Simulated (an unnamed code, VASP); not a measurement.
# WO3 in two plane-wave programs, part 2 of 2

Wanted: the spread between two codes on one cell, functional and k mesh.

VASP 6.6.1 and the unnamed code.

So far: Starting point; VASP: band structure, LDA.

## Step 3: unnamed code: band structure, LDA

Level of this step: the unnamed code beside VASP: Kohn-Sham DFT, plane waves, LDA (unnamed code).

The unnamed code runs on its default PAW (the set named soft_2) files.

The same cell, functional (in two slightly different forms), mesh and smearing now go to the unnamed code, which takes its cutoff from its data sets.

File input.yaml:

```yaml
crystal:
  lattice:
    - [5.2885, 0.0, 0.0]
    - [0.0, 5.2885, 0.0]
    - [0.0, 0.0, 7.8626]
  atoms:
    - { symbol: W, position: [0.5, 0.0, 0.2832] }
    - { symbol: W, position: [0.0, 0.5, 0.2168] }
    - { symbol: W, position: [0.0, 0.5, 0.7168] }
    - { symbol: W, position: [0.5, 0.0, 0.7832] }
    - { symbol: O, position: [0.2251, 0.7749, 0.25] }
    - { symbol: O, position: [0.7251, 0.7251, 0.25] }
    - { symbol: O, position: [0.7749, 0.2251, 0.25] }
    - { symbol: O, position: [0.2749, 0.2749, 0.25] }
    - { symbol: O, position: [0.2749, 0.7251, 0.75] }
    - { symbol: O, position: [0.7749, 0.7749, 0.75] }
    - { symbol: O, position: [0.7251, 0.2749, 0.75] }
    - { symbol: O, position: [0.2251, 0.2251, 0.75] }
    - { symbol: O, position: [0.5, 0.0, 0.003] }
    - { symbol: O, position: [0.0, 0.5, 0.497] }
    - { symbol: O, position: [0.0, 0.5, 0.997] }
    - { symbol: O, position: [0.5, 0.0, 0.503] }
hamiltonian:
  xc: lda
  pseudopotentials: { kind: paw }
kpoints:
  mp_grid: { grid: [4, 4, 2] }
  band_path:
    path:
      - [0.0, 0.0, 0.0]
      - [0.0, 0.14286, 0.0]
      - [0.0, 0.28571, 0.0]
      - [0.0, 0.5, 0.0]
      - [0.07143, 0.5, 0.0]
      - [0.28571, 0.5, 0.0]
      - [0.42857, 0.5, 0.0]
      - [0.42857, 0.42857, 0.0]
      - [0.28571, 0.28571, 0.0]
      - [0.07143, 0.07143, 0.0]
      - [0.0, 0.0, 0.0]
      - [0.0, 0.0, 0.14286]
      - [0.0, 0.0, 0.28571]
      - [0.0, 0.0, 0.35714]
      - [0.0, 0.0, 0.5]
      - [0.0, 0.14286, 0.5]
      - [0.0, 0.28571, 0.5]
      - [0.0, 0.5, 0.5]
      - [0.07143, 0.5, 0.5]
      - [0.28571, 0.5, 0.5]
      - [0.42857, 0.5, 0.5]
      - [0.5, 0.5, 0.5]
      - [0.28571, 0.28571, 0.5]
      - [0.14286, 0.14286, 0.5]
      - [0.0, 0.5, 0.0]
      - [0.0, 0.5, 0.14286]
      - [0.0, 0.5, 0.35714]
      - [0.0, 0.5, 0.5]
      - [0.5, 0.5, 0.14286]
      - [0.5, 0.5, 0.28571]
      - [0.5, 0.5, 0.5]
    npoints: 1
scf:
  occupations: { method: gaussian, width: 0.01 }
  n_extra_bands: 14
output:
  forces: true
  stress: true
  eigenvalues: true
  write_density: true
  write_potential: true
  elf: true
  volumetric_format: npy
```

Command:

```
> dft run input.yaml --threads 4 --pin off --max-ram 9216MiB --backend cpu --events-out ev --progress --plain --runs-dir out
```

Numbers of over 12 decimals in the logs are rounded to 6 here.

Output:

```text
scf.n_extra_bands = 14 over 64 filled bands (N_el = 128.0): the run solves 78 bands
Engine: dft, aarch64-unknown-linux-gnu
Pseudopotentials: kind: paw
Pseudopotential: W, paw, valence charge 14, recommended cutoff 420 eV (normal), W.paw
Pseudopotential: O, paw, valence charge 6, recommended cutoff 420 eV (normal), O.paw
Functional definition: SPW92
  exchange = slater_x
  correlation = pw_c
Crystal: 16 atoms, lattice volume = 219.903 Å³
Basis set: ecut = 420 eV, 4291 PW (Γ)
Bands: 78, of which v1, the nominal top of the filled ones, is band 64 counted from 1 (63 counted from 0)
Symmetry: 16 space group operations
Space group: P4/ncc (ITA 130), of the structure as read, at distance tolerance 6.0e-5 Å
k-points: 12 of 32
Non-local potential: W, projectors of the file, l = 0: 3, l = 1: 2, l = 2: 2, l = 3: 1
Non-local potential: O, projectors of the file, l = 0: 2, l = 1: 2, l = 2: 1
PAW form: soft (Blöchl's): semilocal exchange-correlation on the pseudo side does not see the compensation charge
PAW frozen core: W, regenerated for the run's functional, and the local potential with it (the file was generated under x = pbe(κ = 0.804, μ = 0.219515), c = pbe(β = 0.066725))
PAW frozen core: O, regenerated for the run's functional, and the local potential with it (the file was generated under x = pbe(κ = 0.804, μ = 0.219515), c = pbe(β = 0.066725))
PAW one-centre angular grid: W, 590 points (default); XC on 64 Gauss nodes
PAW one-centre angular grid: O, 110 points (default); XC on 64 Gauss nodes
Initial density: superposition of atomic densities (neutral atoms: chi_scale 0, normalization atom), corrected by the library's trained network
Initial wavefunctions: pseudopotential atomic-orbital guess
Functional: x = slater, c = lda
SCF iter   1: F=—  HF=-47186.992154 eV  |F-HF|=—  |Δ(HF+E_count)|=         —  Δρ=1.93e-2  dr2=7.97e-1  ethr=1.77e-3  ⟨swp⟩=6.1  Hψ=3480  notcnv=0  defer=27
preconditioner: auto → Resta (q_TF=auto, 2.493 Å⁻¹)  ε∞=6.1  [insulator: Δε(μ)=0.422 eV  Ē_g=10.834 eV  σ=0.010 eV  W_gap=1.00  n_scr=50 (ndim 8)  ℏωp=24.5 eV  f_vac=0.188  D(μ)=0.00/eV (n_scr^D=0)  ε∞_Penn≈6.1]
SCF iter   2: F=—  HF=-47186.838650 eV  |F-HF|=—  |Δ(HF+E_count)|=   1.54e-1  Δρ=7.13e-3  dr2=8.27e-2  ethr=6.22e-4  ⟨swp⟩=2.0  Hψ=1587  notcnv=0  defer=97
SCF iter   3: F=—  HF=-47186.821529 eV  |F-HF|=—  |Δ(HF+E_count)|=   1.71e-2  Δρ=2.31e-3  dr2=7.49e-3  ethr=6.46e-5  ⟨swp⟩=2.0  Hψ=1351  notcnv=0  defer=97
SCF iter   4: F=—  HF=-47186.819711 eV  |F-HF|=—  |Δ(HF+E_count)|=   1.82e-3  Δρ=9.18e-4  dr2=1.75e-3  ethr=5.85e-6  ⟨swp⟩=2.4  Hψ=1546  notcnv=0  defer=97
SCF iter   5: F=—  HF=-47186.819396 eV  |F-HF|=—  |Δ(HF+E_count)|=   3.15e-4  Δρ=2.31e-4  dr2=1.36e-4  ethr=1.37e-6  ⟨swp⟩=2.0  Hψ=1369  notcnv=0  defer=97
SCF iter   6: F=—  HF=-47186.819434 eV  |F-HF|=—  |Δ(HF+E_count)|=   3.82e-5  Δρ=7.41e-5  dr2=2.50e-5  ethr=1.06e-7  ⟨swp⟩=2.3  Hψ=1412  notcnv=0  defer=97
SCF iter   7: F=—  HF=-47186.819775 eV  |F-HF|=—  |Δ(HF+E_count)|=   3.41e-4  Δρ=2.95e-5  dr2=3.20e-6  ethr=1.95e-8  ⟨swp⟩=2.3  Hψ=1181  notcnv=0  defer=97
SCF iter   8: F=-47186.819777 eV  HF=-47186.819777 eV  |F-HF|=1.00e-7  |Δ(HF+E_count)|=   2.45e-6  Δρ=5.53e-6  dr2=7.62e-8  ethr=7.81e-11  ⟨swp⟩=14.6  Hψ=7517  notcnv=0
SCF 1 converged in 8 iterations: F = -47186.819777 eV  dr2 = 7.62e-8
  greatest PAW one-centre occupation: 1.000 electrons in one spin orbital (limit 2), on the W atom at site 3 (counted from 0), in its partial waves of l = 0
NSCF: frozen V_eff on 31 k-points
SCF converged after 8 iterations
Free energy (F): -47186.819777 eV
Harris-Foulkes:  -47186.819777 eV  (|F-HF|=1.00e-7)
Internal energy: -47186.819777 eV  (E = F + TS)
E sigma→0 (E₀):  -47186.819777 eV
Fermi energy:    6.122149 eV
--- Per-component energies (eV) ---
  E_band       = -1431.261072
  E_kinetic    = 3869.237379
  E_local      = -10850.110697  (includes V_loc(G=0)·N_el)
  E_nonlocal   = 613.652416
  E_hartree    = 3973.003705
  E_xc         = -1914.082153
  E_vxc        = -2053.097399  (∫ρ·V_xc dr)
  E_paw        = -35000.648974  (= ΣΔE_a)
  E_vpaw       = -956.977652  (= ΣTr[D̂ρ^β])
  E_aug_tail   = 0.030015  (compensation charges beyond the density's cutoff)
  E_ewald      = -7880.197138
  E_core_change = 2.295670  (= ΣΔE_core)
  E_smearing   = -0.000000  (= −TS)
  E_closure    = -0.000000  (closes the sum)
  Σ components = -47186.819777   (vs F -47186.819777, Δ=0.00e0)
--- Forces (eV/Å), atoms counted from 1 ---
  atom   1  W     -0.00000000     0.00000000    -0.76997751
  atom   2  W      0.00000000    -0.00000000     0.76997751
  atom   3  W     -0.00000000     0.00000000     0.76997751
  atom   4  W      0.00000000    -0.00000000    -0.76997751
  atom   5  O      0.02843868    -0.02843868     0.00000000
  atom   6  O      0.02843868     0.02843868     0.00000000
  atom   7  O     -0.02843868     0.02843868     0.00000000
  atom   8  O     -0.02843868    -0.02843868     0.00000000
  atom   9  O     -0.02843868     0.02843868    -0.00000000
  atom  10  O     -0.02843868    -0.02843868    -0.00000000
  atom  11  O      0.02843868    -0.02843868    -0.00000000
  atom  12  O      0.02843868     0.02843868    -0.00000000
  atom  13  O      0.00000000     0.00000000     0.79650925
  atom  14  O      0.00000000     0.00000000    -0.79650925
  atom  15  O      0.00000000     0.00000000    -0.79650925
  atom  16  O      0.00000000     0.00000000     0.79650925
  max |Σ_I F_I| component: 2.22e-16 eV/Å
--- Stress (GPa, compression-positive) ---
       -4.607941       0.000000       0.000000
        0.000000      -4.607941       0.000000
        0.000000       0.000000       0.859279
  P = ⅓ Tr σ = -2.7855 GPa (-27.855 kbar)
--- Band table (eV; the first three rows and the last of 12) ---
  k-point 0: bands = [... 60 lower, 5.5243, 5.5243, 5.7596, 5.7619, 6.4824, 6.4889, 7.4983, 7.4983, ... 10 higher]
  k-point 1: bands = [... 60 lower, 4.9251, 4.9251, 5.7610, 5.7610, 6.4859, 6.4859, 8.6829, 8.6829, ... 10 higher]
  k-point 2: bands = [... 60 lower, 5.3826, 5.4684, 5.5484, 5.5503, 7.6396, 7.6671, 7.9940, 8.1666, ... 10 higher]
  k-point 11: bands = [... 60 lower, 4.8935, 4.8935, 4.8935, 4.8935, 8.7637, 8.7637, 8.7637, 8.7637, ... 10 higher]
```

Elapsed: 6.5 s, on 4 threads of Arm Neoverse V2, shared host; peak memory 0.79 GiB; 25 s of CPU time.

## Step 4: Side by side

Known differences besides the potentials themselves: the two LDA forms differ slightly; the cutoff is 420 eV in the unnamed code and 440 eV in VASP; VASP's log shows a relativistic correction to its local exchange, the unnamed code's none. Total energies have different zeros and are not compared.

Both answers:

```
                     quantity  unnamed  VASP  difference
gap over the path points (eV)   0.720  0.704      +0.016
```

Forces on 7 of the 16 atoms, those with the largest forces and the largest differences (eV/Å; atoms numbered as in POSCAR):

```
atom       unnamed x, y, z          VASP x, y, z
  W1  0.000, 0.000, -0.770  0.000, 0.000, -1.033
  W2   0.000, 0.000, 0.770   0.000, 0.000, 1.033
  W3   0.000, 0.000, 0.770   0.000, 0.000, 1.033
 O13   0.000, 0.000, 0.797   0.000, 0.000, 1.106
 O14  0.000, 0.000, -0.797  0.000, 0.000, -1.106
 O15  0.000, 0.000, -0.797  0.000, 0.000, -1.106
 O16   0.000, 0.000, 0.797   0.000, 0.000, 1.106
```

Levels at points of the path, from each program's valence-band top (eV; 4 filled, then empty):

```
k (reciprocal lattice)                                 unnamed                                    VASP
     0.000 0.000 0.000    -0.24 -0.24 0.00 0.00 0.72 0.73 1.74    -0.24 -0.24 0.00 0.00 0.70 0.71 1.73
     0.000 0.143 0.000  -0.29 -0.25 -0.08 -0.07 1.23 1.24 1.91  -0.29 -0.26 -0.08 -0.07 1.21 1.22 1.90
     0.000 0.286 0.000  -0.42 -0.31 -0.27 -0.27 2.10 2.14 2.37  -0.43 -0.32 -0.28 -0.27 2.09 2.13 2.36
     0.000 0.500 0.000  -0.67 -0.67 -0.52 -0.52 3.27 3.27 3.39  -0.67 -0.67 -0.52 -0.52 3.27 3.27 3.39
     0.071 0.500 0.000  -0.72 -0.72 -0.49 -0.49 3.07 3.07 3.49  -0.72 -0.72 -0.50 -0.50 3.06 3.06 3.48
     0.286 0.500 0.000  -1.27 -1.27 -0.31 -0.31 2.22 2.22 3.88  -1.27 -1.27 -0.32 -0.32 2.21 2.21 3.88
     0.429 0.500 0.000  -1.32 -1.32 -0.25 -0.25 1.89 1.89 4.03  -1.32 -1.32 -0.26 -0.26 1.88 1.88 4.03
     0.429 0.429 0.000  -1.36 -1.29 -0.28 -0.24 1.84 2.02 3.94  -1.37 -1.30 -0.28 -0.25 1.83 2.01 3.94
     0.286 0.286 0.000  -0.77 -0.76 -0.54 -0.24 1.80 3.02 3.04  -0.78 -0.76 -0.54 -0.24 1.79 3.01 3.03
     0.071 0.071 0.000  -0.27 -0.24 -0.04 -0.04 1.01 1.02 1.74  -0.28 -0.24 -0.04 -0.04 1.00 1.00 1.73
```

The forces differ by 117 meV/Å r.m.s., which is 26.9 % of the r.m.s. force of 0.44 eV/Å (both taken over all components). Among the levels compared at these points, filled levels agree within 9 meV and empty ones within 16 meV. Not compared: the pressure (VASP's GW data sets at this cutoff don't carry it).

## Step 5: Further runs

Further runs change the set-up of one program: the unnamed code's method, potentials or start, or VASP's data sets, cutoff or form of LDA. The table gives the unnamed code less VASP for each quantity, since a change that brings one quantity closer may part another.

```
                                        run  r.m.s. force difference (meV/Å)  gap over the path points (eV)
                                   as above                              117                          0.016
                       cores kept as stored                              108                          0.016
   unnamed's larger PAW set (cutoff 900 eV)                              102                          0.021
norm-conserving potentials (cutoff 1143 eV)                              160                          0.033
```

Wall times of the further runs, in the table's order: the unnamed code 6.1 s, the unnamed code 30 s and the unnamed code 25 s, on 4 threads of Arm Neoverse V2, shared host.

## Step 6: Outcome

- r.m.s. force difference (band structure, LDA): 27 % of the r.m.s. force

**Reading.** The r.m.s. force difference is 27 % of the r.m.s. force (band structure, LDA), beyond the 3 % picked in this series as the mark of a large difference. Band structure, LDA, the unnamed code's larger PAW set (cutoff 900 eV): the difference in gap over the path points goes from 0.016 to 0.021 eV. Band structure, LDA, norm-conserving potentials (cutoff 1143 eV): r.m.s. force difference goes from 117 to 160 meV/Å; the difference in gap over the path points goes from 0.016 to 0.033 eV. How closely two codes agree says nothing of how well the functional describes the real material.

[Lines on the potential files, build, host, timing and source positions are cut from VASP's logs without a mark.]

[Logs are printed without paths, hosts, clocks, repeated set-up lines and the standing remarks that a program may print on its own settings, such as how far it seeks lower states.]

[Hosts, paths, dates, database ids (printed as entryN), source tags and the programs' standing remarks are cut or masked in the printed files.]
